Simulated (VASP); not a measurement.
# TiCo: Co into a neighbouring Co vacancy

Aim: the barrier for one hop in TiCo: Co into a neighbouring Co vacancy. The start is a computed cell from the Materials Project.

Program: VASP 6.6.1. Level of theory: PBE, spin-polarised from a ferromagnetic start; plane waves and PAW (Co, Ti). Results are calculated unless marked as measured.

Most raw output is cut from this account.

### 1. The host crystal

It takes space group Pm-3m (No. 221, cubic). The conventional cell has a = 2.986 Å, b = 2.986 Å, c = 2.986 Å, α = 90.00°, β = 90.00°, γ = 90.00°. Co has 8 Ti at 2.59 Å nearest. Nearest to Ti lie 8 Co at 2.59 Å. Farther neighbours are not listed.

### 2. Relax the host

First cell and atoms are relaxed at a raised cutoff, so that later runs start from this functional's own cell.

Contents of INCAR:

```
SYSTEM = TiCo
PREC = Accurate
ENCUT = 350
EDIFF = 1E-06
NELM = 120
ISMEAR = 1
SIGMA = 0.15
LREAL = .FALSE.
ALGO = Normal
GGA = PE
NBANDS = 15
ISPIN = 2
MAGMOM = 2 1
LASPH = .TRUE.
LMAXMIX = 4
LORBIT = 11
LWAVE = .FALSE.
LCHARG = .FALSE.
KPAR = 5
IBRION = 2
NSW = 40
ISIF = 3
EDIFFG = -0.02
POTIM = 0.4
```

Contents of POSCAR:

```
TiCo
1.0
    2.9861109900      0.0000000000      0.0000000000
    0.0000000000      2.9861109900      0.0000000000
    0.0000000000      0.0000000000      2.9861109900
Co Ti
1 1
Direct
    0.5000000000      0.5000000000      0.5000000000
    0.0000000000      0.0000000000      0.0000000000
```

Contents of KPOINTS:

```
Automatic mesh
0
Gamma
11 11 11
0 0 0
```

The projector-augmented-wave data sets are Co and Ti (PBE family, release 64).

Launch:

```bash
> mpirun -np 5 vasp_std
```

The job ended after 13 s (5 MPI ranks of Intel Xeon 6975P-C (Granite Rapids), shared host; peak memory 0.66 GiB).

The moments of the start collapse, so the state is non-magnetic; other starts or orders were not tried. The data set Ti keeps the semicore shell frozen, which is cheaper and a little less accurate. The run keeps the 48 symmetry operations of its start, so it cannot find a distortion of lower symmetry.

The steps of the relaxation:

| step | energy less that of the first step (eV) | largest force (eV/Å) | pressure (GPa) | volume (Å³) |
| --- | --- | --- | --- | --- |
| 1 | 0.0000 | 0.0000 | -4.33 | 26.63 |
| 2 | -0.0024 | 0.0000 | 3.25 | 25.53 |
| 3 | -0.0078 | 0.0000 | -0.18 | 26.04 |

| conventional cell, symmetrised | before | after | change |
| --- | --- | --- | --- |
| a (Å) | 2.986 | 2.964 | -0.7 % |
| b (Å) | 2.986 | 2.964 | -0.7 % |
| c (Å) | 2.986 | 2.964 | -0.7 % |
| volume (Å³/atom) | 13.31 | 13.02 | -2.2 % |

Final coordinates:

```cif
data_structure
_symmetry_space_group_name_H-M 'P 1'
_symmetry_Int_Tables_number 1
_cell_length_a 2.9642
_cell_length_b 2.9642
_cell_length_c 2.9642
_cell_angle_alpha 90.000
_cell_angle_beta 90.000
_cell_angle_gamma 90.000
_cell_volume 26.04
loop_
_atom_site_label
_atom_site_type_symbol
_atom_site_fract_x
_atom_site_fract_y
_atom_site_fract_z
_atom_site_occupancy
Co1 Co 0.50000 0.50000 0.50000 1
Ti2 Ti 0.00000 0.00000 0.00000 1
```

Numbers from this step:

```
electronic cycles                                 : 45
electrons                                         : 13
free energy (TOTEN)                               : -15.54 eV
energy at zero smearing                           : -15.54 eV
Fermi energy                                      : 6.674 eV
moment of the cell, from the last line of the log : 0 μB
labelled metallic, from the levels on this mesh   : yes
```

Spin moment in the PAW sphere by atom:

| atom | spin moment in the PAW sphere (μB) |
| --- | --- |
| Co1 | 0.0020 |
| Ti2 | 0.0000 |

The run ended after 3 ionic steps, 0.008 eV below its first step, once forces and stress met EDIFFG = -0.02.

### 3. Relax the start

System of this step: Ti8Co7. The cell holds 15 atoms: 7 Co and 8 Ti. Cell: a = 5.928 Å, b = 5.928 Å, c = 5.928 Å, α = 90.0°, β = 90.0°, γ = 90.0°. It derives from TiCo. Nearest the centre at fractional (0.250, 0.250, 0.500): Co1 at 1.49 Å, Ti11 at 2.05 Å, Ti15 at 2.08 Å, Ti13 at 2.11 Å, Ti9 at 2.16 Å, Co2 at 3.29 Å, Co5 at 3.30 Å, Co4 at 3.30 Å.

A path needs two true minima; the start is relaxed with symmetry off.

Contents of INCAR:

```
SYSTEM = Ti8Co7
PREC = Normal
ENCUT = 280
EDIFF = 1E-05
NELM = 120
ISMEAR = 1
SIGMA = 0.15
LREAL = Auto
ALGO = Fast
GGA = PE
NBANDS = 83
ISPIN = 2
MAGMOM = 2 2 2 2 2 2 2 1 1 1 1 1 1 1 1
LASPH = .TRUE.
LMAXMIX = 4
LORBIT = 11
LWAVE = .FALSE.
LCHARG = .FALSE.
NCORE = 5
IBRION = 2
NSW = 60
ISIF = 2
EDIFFG = -0.05
POTIM = 0.4
MAXMIX = 40
ISYM = 0
```

Contents of POSCAR:

```
Ti8Co7
1.0
    5.9283058330      0.0000000000      0.0000000000
    0.0000000000      5.9283058330      0.0000000000
    0.0000000000      0.0000000000      5.9283058330
Co Ti
7 8
Direct
    0.2511658784      0.2527718480      0.7511147774
    0.2456036100      0.7530543494      0.2515059094
    0.2481885103      0.7519604863      0.7512299379
    0.7509922987      0.2500958866      0.2518444156
    0.7475154653      0.2494503997      0.7483735005
    0.7520202946      0.7501340083      0.2490133547
    0.7473621183      0.7491323247      0.7500274688
   -0.0009297864      0.0043657121      0.0033963306
   -0.0091465000     -0.0063728603      0.4994103810
   -0.0014243206      0.5007207557      0.0007331671
    0.0071448364      0.4962484366      0.4987260947
    0.5068915864      0.0021817464      0.0022369405
    0.4982659249     -0.0055600207      0.5005649666
    0.5003677748      0.4958593497     -0.0023049643
    0.4997569502      0.4968127433      0.4996684720
```

Contents of KPOINTS:

```
Automatic mesh
0
Monkhorst-Pack
3 3 3
0 0 0
```

Launch:

```bash
> mpirun -np 5 vasp_std
```

Run time: 2.1 min. Hardware: 5 MPI ranks; peak memory 0.65 GiB.

The magnetic state follows from one typed start and may not be the lowest.

The steps of the relaxation:

| step | energy less that of the first step (eV) | largest force (eV/Å) |
| --- | --- | --- |
| 1 | 0.0000 | 0.9193 |
| 2 | -0.1316 | 0.5943 |
| 3 | -0.0357 | 0.9115 |
| 4 | -0.1958 | 0.1217 |
| 5 | -0.1962 | 0.1207 |
| 6 | -0.1967 | 0.1100 |
| 7 | -0.2000 | 0.0903 |
| 8 | -0.2038 | 0.0771 |
| 9 | -0.2051 | 0.0383 |

The atoms that moved most (Å):

| atom | dx | dy | dz | length |
| --- | --- | --- | --- | --- |
| Ti9 | 0.075 | 0.058 | -0.021 | 0.098 |
| Ti13 | -0.035 | 0.061 | -0.033 | 0.078 |
| Ti12 | -0.070 | 0.015 | 0.020 | 0.075 |
| Ti14 | -0.041 | -0.010 | 0.047 | 0.063 |
| Ti10 | 0.035 | -0.029 | 0.025 | 0.052 |
| Ti8 | 0.041 | 0.011 | 0.019 | 0.046 |
| Ti15 | -0.028 | -0.016 | -0.026 | 0.041 |
| Co2 | 0.026 | -0.022 | -0.007 | 0.035 |

Final coordinates:

```cif
data_structure
_symmetry_space_group_name_H-M 'P 1'
_symmetry_Int_Tables_number 1
_cell_length_a 5.9283
_cell_length_b 5.9283
_cell_length_c 5.9283
_cell_angle_alpha 90.000
_cell_angle_beta 90.000
_cell_angle_gamma 90.000
_cell_volume 208.35
loop_
_atom_site_label
_atom_site_type_symbol
_atom_site_fract_x
_atom_site_fract_y
_atom_site_fract_z
_atom_site_occupancy
Co1 Co 0.24970 0.24908 0.75036 1
Co2 Co 0.24992 0.74934 0.25029 1
Co3 Co 0.24966 0.74923 0.75040 1
Co4 Co 0.74971 0.24922 0.25025 1
Co5 Co 0.74944 0.24922 0.75035 1
Co6 Co 0.74951 0.74924 0.25031 1
Co7 Co 0.74975 0.74944 0.75024 1
Ti8 Ti 0.00592 0.00618 0.00654 1
Ti9 Ti 0.00356 0.00346 0.49589 1
Ti10 Ti 0.00454 0.49578 0.00492 1
Ti11 Ti 0.00610 0.49297 0.49452 1
Ti12 Ti 0.49503 0.00464 0.00565 1
Ti13 Ti 0.49241 0.00476 0.49497 1
Ti14 Ti 0.49347 0.49412 0.00560 1
Ti15 Ti 0.49506 0.49417 0.49525 1
```

Numbers from this step:

```yaml
electronic_cycles: 111
electrons: 95
free_energy_toten: -116.0458 eV
energy_at_zero_smearing: -116.0429 eV
fermi_energy: 5.907 eV
moment_of_the_cell_from_the_last_line_of_the_log: -1.659 μB
```

Spin moment in the PAW sphere by atom:

| atom | spin moment in the PAW sphere (μB) |
| --- | --- |
| Co1 | -0.122 |
| Co2 | -0.123 |
| Co3 | -0.353 |
| Co4 | -0.156 |
| Co5 | -0.385 |
| Co6 | -0.385 |
| Co7 | -0.952 |
| Ti8 | 0.097 |
| Ti9 | 0.100 |
| Ti10 | 0.100 |
| Ti11 | 0.098 |
| Ti12 | 0.099 |
| Ti13 | 0.098 |
| Ti14 | 0.098 |
| Ti15 | 0.099 |

The run ended after 9 ionic steps, 0.205 eV below its first step, once the forces on the free atoms met EDIFFG = -0.05.

### 4. Relax the end

The end state is relaxed in the same way, so that both ends share their errors.

INCAR is that of step 3.

Contents of POSCAR:

```
Ti8Co7
1.0
    5.9283058330      0.0000000000      0.0000000000
    0.0000000000      5.9283058330      0.0000000000
    0.0000000000      0.0000000000      5.9283058330
Co Ti
7 8
Direct
    0.2503221258      0.2501200553      0.2482919516
    0.2520030953      0.7530064810      0.2510824283
    0.2472395816      0.7524683352      0.7483083193
    0.7529659759      0.2463841696      0.2530850878
    0.7499323130      0.2457871644      0.7489410146
    0.7501825219      0.7509203012      0.2466864458
    0.7462641163      0.7506733274      0.7484253524
    0.0007945124      0.0025623493     -0.0055624234
    0.0008582152      0.0041315243      0.4989962500
   -0.0027354007      0.5025378037      0.0008550386
    0.0030223915      0.4988353647      0.4950008710
    0.4996288627     -0.0015040660      0.0026156674
    0.5006532485     -0.0055019065      0.4959679439
    0.5029815906      0.5022932859     -0.0021599539
    0.4999964617      0.5015032070      0.5015802300
```

KPOINTS is that of step 3.

Launch:

```bash
> mpirun -np 5 vasp_std
```

Elapsed: 2 min, on 5 MPI ranks; peak memory 0.64 GiB.

The steps of the relaxation:

| step | energy less that of the first step (eV) | largest force (eV/Å) |
| --- | --- | --- |
| 1 | 0.0000 | 0.9889 |
| 2 | -0.1370 | 0.4585 |
| 3 | -0.1684 | 0.2040 |
| 4 | -0.1714 | 0.1275 |
| 5 | -0.1748 | 0.0951 |
| 6 | -0.1770 | 0.0574 |
| 7 | -0.1777 | 0.0383 |

The atoms that moved most (Å):

| atom | dx | dy | dz | length |
| --- | --- | --- | --- | --- |
| Ti13 | -0.027 | 0.054 | 0.044 | 0.074 |
| Ti10 | 0.041 | -0.033 | -0.039 | 0.065 |
| Ti12 | -0.021 | 0.035 | -0.047 | 0.062 |
| Ti14 | -0.044 | -0.038 | -0.015 | 0.060 |
| Ti11 | 0.009 | -0.013 | 0.047 | 0.050 |
| Ti15 | -0.022 | -0.039 | 0.011 | 0.046 |
| Co4 | -0.014 | 0.021 | -0.020 | 0.032 |
| Ti9 | 0.023 | 0.003 | 0.019 | 0.030 |

The relaxed structure:

```
Co Ti
1.0
     5.92831    0.00000    0.00000
     0.00000    5.92831    0.00000
     0.00000    0.00000    5.92831
Co Ti
7 8
Direct
  0.25032 0.25072 0.24860
  0.25056 0.75035 0.24907
  0.24998 0.75029 0.74904
  0.75066 0.24993 0.24965
  0.75026 0.25038 0.74901
  0.75072 0.75008 0.24780
  0.74958 0.74997 0.74871
  0.00436 0.00537 0.99402
  0.00469 0.00461 0.50225
  0.00424 0.49704 0.99429
  0.00460 0.49671 0.50298
  0.49603 0.00446 0.99474
  0.49614 0.00361 0.50335
  0.49563 0.49586 0.99524
  0.49633 0.49485 0.50337
```

Numbers from this step:

```yaml
electronic_cycles: 99
free_energy_toten: -115.9952 eV
energy_at_zero_smearing: -115.9962 eV
fermi_energy: 5.867 eV
moment_of_the_cell_from_the_last_line_of_the_log: -0.4532 μB
```

Spin moment in the PAW sphere by atom:

| atom | spin moment in the PAW sphere (μB) |
| --- | --- |
| Co1 | 0.133 |
| Co2 | -0.444 |
| Co3 | 0.142 |
| Co4 | -0.447 |
| Co5 | 0.050 |
| Co6 | 0.103 |
| Co7 | -0.447 |
| Ti8 | 0.052 |
| Ti9 | 0.055 |
| Ti10 | 0.051 |
| Ti11 | 0.054 |
| Ti12 | 0.053 |
| Ti13 | 0.057 |
| Ti14 | 0.052 |
| Ti15 | 0.055 |

The run ended after 7 ionic steps, 0.178 eV below its first step, once the forces on the free atoms met EDIFFG = -0.05.

### 5. Nudged elastic band

Images on a straight line between the ends relax across the path, while springs keep them spaced along it.

Changes to INCAR since step 4:

```diff
@@ -15,12 +15,12 @@
 LMAXMIX = 4
-LORBIT = 11
 LWAVE = .FALSE.
 LCHARG = .FALSE.
-NCORE = 5
-IBRION = 2
+IMAGES = 5
+SPRING = -5
+IBRION = 3
+POTIM = 0.15
 NSW = 60
-ISIF = 2
 EDIFFG = -0.05
-POTIM = 0.4
-MAXMIX = 40
 ISYM = 0
+ISIF = 0
+SMASS = 1
```

Contents of POSCAR:

```
Ti8Co7
1.0
    5.9283058330      0.0000000000      0.0000000000
    0.0000000000      5.9283058330      0.0000000000
    0.0000000000      0.0000000000      5.9283058330
Co Ti
7 8
Direct
    0.2497008091      0.2490778459      0.7503550818
    0.2499233423      0.7493381412      0.2502937755
    0.2496576877      0.7492275586      0.7503975673
    0.7497100599      0.2492171352      0.2502531489
    0.7494413123      0.2492227312      0.7503531437
    0.7495091247      0.7492404696      0.2503091740
    0.7497457734      0.7494448518      0.7502405662
    0.0059190682      0.0061778871      0.0065427982
    0.0035587923      0.0034632737      0.4958857855
    0.0045373520      0.4957808170      0.0049221186
    0.0060967093      0.4929732851      0.4945159961
    0.4950256801      0.0046410132      0.0056473089
    0.4924142240      0.0047585783      0.4949662665
    0.4934702257      0.4941199574      0.0056040313
    0.4950644803      0.4941716206      0.4952539900
```

KPOINTS is that of step 4.

Contents of 00/POSCAR:

```
Ti8Co7
1.0
    5.9283058330      0.0000000000      0.0000000000
    0.0000000000      5.9283058330      0.0000000000
    0.0000000000      0.0000000000      5.9283058330
Co Ti
7 8
Direct
    0.2497008091      0.2490778459      0.7503550818
    0.2499233423      0.7493381412      0.2502937755
    0.2496576877      0.7492275586      0.7503975673
    0.7497100599      0.2492171352      0.2502531489
    0.7494413123      0.2492227312      0.7503531437
    0.7495091247      0.7492404696      0.2503091740
    0.7497457734      0.7494448518      0.7502405662
    0.0059190682      0.0061778871      0.0065427982
    0.0035587923      0.0034632737      0.4958857855
    0.0045373520      0.4957808170      0.0049221186
    0.0060967093      0.4929732851      0.4945159961
    0.4950256801      0.0046410132      0.0056473089
    0.4924142240      0.0047585783      0.4949662665
    0.4934702257      0.4941199574      0.0056040313
    0.4950644803      0.4941716206      0.4952539900
```

Contents of 01/POSCAR:

```
Ti8Co7
1.0
    5.9283058330      0.0000000000      0.0000000000
    0.0000000000      5.9283058330      0.0000000000
    0.0000000000      0.0000000000      5.9283058330
Co Ti
7 8
Direct
    0.2498045335      0.2493520114      0.8333954704
    0.2500301924      0.7495060152      0.2500905582
    0.2497112050      0.7494048587      0.7501710059
    0.7498681022      0.2493365694      0.2501525976
    0.7495769618      0.2494150377      0.7501299696
    0.7497109022      0.7493799061      0.2498903100
    0.7497188418      0.7495327139      0.7499849886
    0.0056598648      0.0060429584      0.0044563273
    0.0037471457      0.0036539986      0.4969459328
    0.0044885471      0.4959910004      0.0031495940
    0.0058476331      0.4935953610      0.4959266262
    0.4951925435      0.0046106552      0.0038289472
    0.4930351890      0.0045670576      0.4963638507
    0.4938296962      0.4944094243      0.0038772086
    0.4952757781      0.4942846365      0.4966062770
```

Contents of 02/POSCAR:

```
Ti8Co7
1.0
    5.9283058330      0.0000000000      0.0000000000
    0.0000000000      5.9283058330      0.0000000000
    0.0000000000      0.0000000000      5.9283058330
Co Ti
7 8
Direct
    0.2499082579      0.2496261768      0.9164358591
    0.2501370424      0.7496738892      0.2498873410
    0.2497647223      0.7495821588      0.7499444444
    0.7500261445      0.2494560035      0.2500520463
    0.7497126112      0.2496073442      0.7499067954
    0.7499126797      0.7495193426      0.2494714460
    0.7496919102      0.7496205759      0.7497294110
    0.0054006614      0.0059080297      0.0023698564
    0.0039354991      0.0038447236      0.4980060801
    0.0044397423      0.4962011838      0.0013770695
    0.0055985570      0.4942174368      0.4973372564
    0.4953594069      0.0045802972      0.0020105856
    0.4936561540      0.0043755370      0.4977614349
    0.4941891666      0.4946988912      0.0021503860
    0.4954870760      0.4943976524      0.4979585640
```

Contents of 03/POSCAR:

```
Ti8Co7
1.0
    5.9283058330      0.0000000000      0.0000000000
    0.0000000000      5.9283058330      0.0000000000
    0.0000000000      0.0000000000      5.9283058330
Co Ti
7 8
Direct
    0.2500119822      0.2499003423      0.9994762478
    0.2502438925      0.7498417632      0.2496841238
    0.2498182396      0.7497594589      0.7497178830
    0.7501841868      0.2495754376      0.2499514950
    0.7498482607      0.2497996506      0.7496836213
    0.7501144572      0.7496587791      0.2490525820
    0.7496649786      0.7497084380      0.7494738334
    0.0051414580      0.0057731010      0.0002833855
    0.0041238525      0.0040354486      0.4990662274
    0.0043909374      0.4964113672     -0.0003954551
    0.0053494808      0.4948395127      0.4987478866
    0.4955262703      0.0045499392      0.0001922239
    0.4942771190      0.0041840163      0.4991590190
    0.4945486370      0.4949883581      0.0004235633
    0.4956983738      0.4945106683      0.4993108510
```

Contents of 04/POSCAR:

```
Ti8Co7
1.0
    5.9283058330      0.0000000000      0.0000000000
    0.0000000000      5.9283058330      0.0000000000
    0.0000000000      0.0000000000      5.9283058330
Co Ti
7 8
Direct
    0.2501157066      0.2501745078      1.0825166364
    0.2503507426      0.7500096373      0.2494809065
    0.2498717568      0.7499367590      0.7494913216
    0.7503422291      0.2496948718      0.2498509438
    0.7499839102      0.2499919571      0.7494604472
    0.7503162347      0.7497982156      0.2486337179
    0.7496380471      0.7497963001      0.7492182558
    0.0048822545      0.0056381722     -0.0018030853
    0.0043122059      0.0042261735      0.5001263748
    0.0043421326      0.4966215507     -0.0021679797
    0.0051004046      0.4954615886      0.5001585167
    0.4956931337      0.0045195812     -0.0016261378
    0.4948980839      0.0039924956      0.5005566032
    0.4949081075      0.4952778250     -0.0013032594
    0.4959096716      0.4946236842      0.5006631381
```

Contents of 05/POSCAR:

```
Ti8Co7
1.0
    5.9283058330      0.0000000000      0.0000000000
    0.0000000000      5.9283058330      0.0000000000
    0.0000000000      0.0000000000      5.9283058330
Co Ti
7 8
Direct
    0.2502194310      0.2504486732      1.1655570250
    0.2504575926      0.7501775113      0.2492776892
    0.2499252741      0.7501140591      0.7492647601
    0.7505002714      0.2498143060      0.2497503925
    0.7501195596      0.2501842636      0.7492372730
    0.7505180122      0.7499376521      0.2482148539
    0.7496111155      0.7498841621      0.7489626782
    0.0046230511      0.0055032435     -0.0038895562
    0.0045005593      0.0044168984      0.5011865221
    0.0042933277      0.4968317341     -0.0039405042
    0.0048513285      0.4960836644      0.5015691468
    0.4958599971      0.0044892232     -0.0034444994
    0.4955190489      0.0038009750      0.5019541874
    0.4952675780      0.4955672919     -0.0030300820
    0.4961209695      0.4947367001      0.5020154251
```

Contents of 06/POSCAR:

```
Ti8Co7
1.0
    5.9283058330      0.0000000000      0.0000000000
    0.0000000000      5.9283058330      0.0000000000
    0.0000000000      0.0000000000      5.9283058330
Co Ti
7 8
Direct
    0.2503231554      0.2507228387      1.2485974137
    0.2505644427      0.7503453853      0.2490744720
    0.2499787914      0.7502913592      0.7490381987
    0.7506583137      0.2499337401      0.2496498412
    0.7502552091      0.2503765701      0.7490140989
    0.7507197897      0.7500770886      0.2477959899
    0.7495841839      0.7499720242      0.7487071006
    0.0043638477      0.0053683148     -0.0059760271
    0.0046889127      0.0046076234      0.5022466694
    0.0042445229      0.4970419175     -0.0057130288
    0.0046022523      0.4967057403      0.5029797770
    0.4960268605      0.0044588652     -0.0052628611
    0.4961400139      0.0036094543      0.5033517716
    0.4956270484      0.4958567588     -0.0047569047
    0.4963322673      0.4948497160      0.5033677121
```

Launch:

```bash
> mpirun -np 5 vasp_std
```

Run time: 47 min. Hardware: 5 MPI ranks; peak memory 1.3 GiB.

The band used up its steps before its forces met the threshold, so no barrier is taken from it.

### 6. Summary of results

```
result : none
```

In words: The session ends without its result: «nudged elastic band» used up its steps.

[Lines on the potential files, build, host, timing and source positions are cut from VASP's logs without a mark.]

[Logs are printed without paths, hosts, clocks, repeated set-up lines and the standing remarks that a program may print on its own settings, such as how far it seeks lower states.]

[Hosts, paths, dates, database ids (printed as entryN), source tags and the programs' standing remarks are cut or masked in the printed files.]

[Runs that stopped without an error message from VASP are left out.]
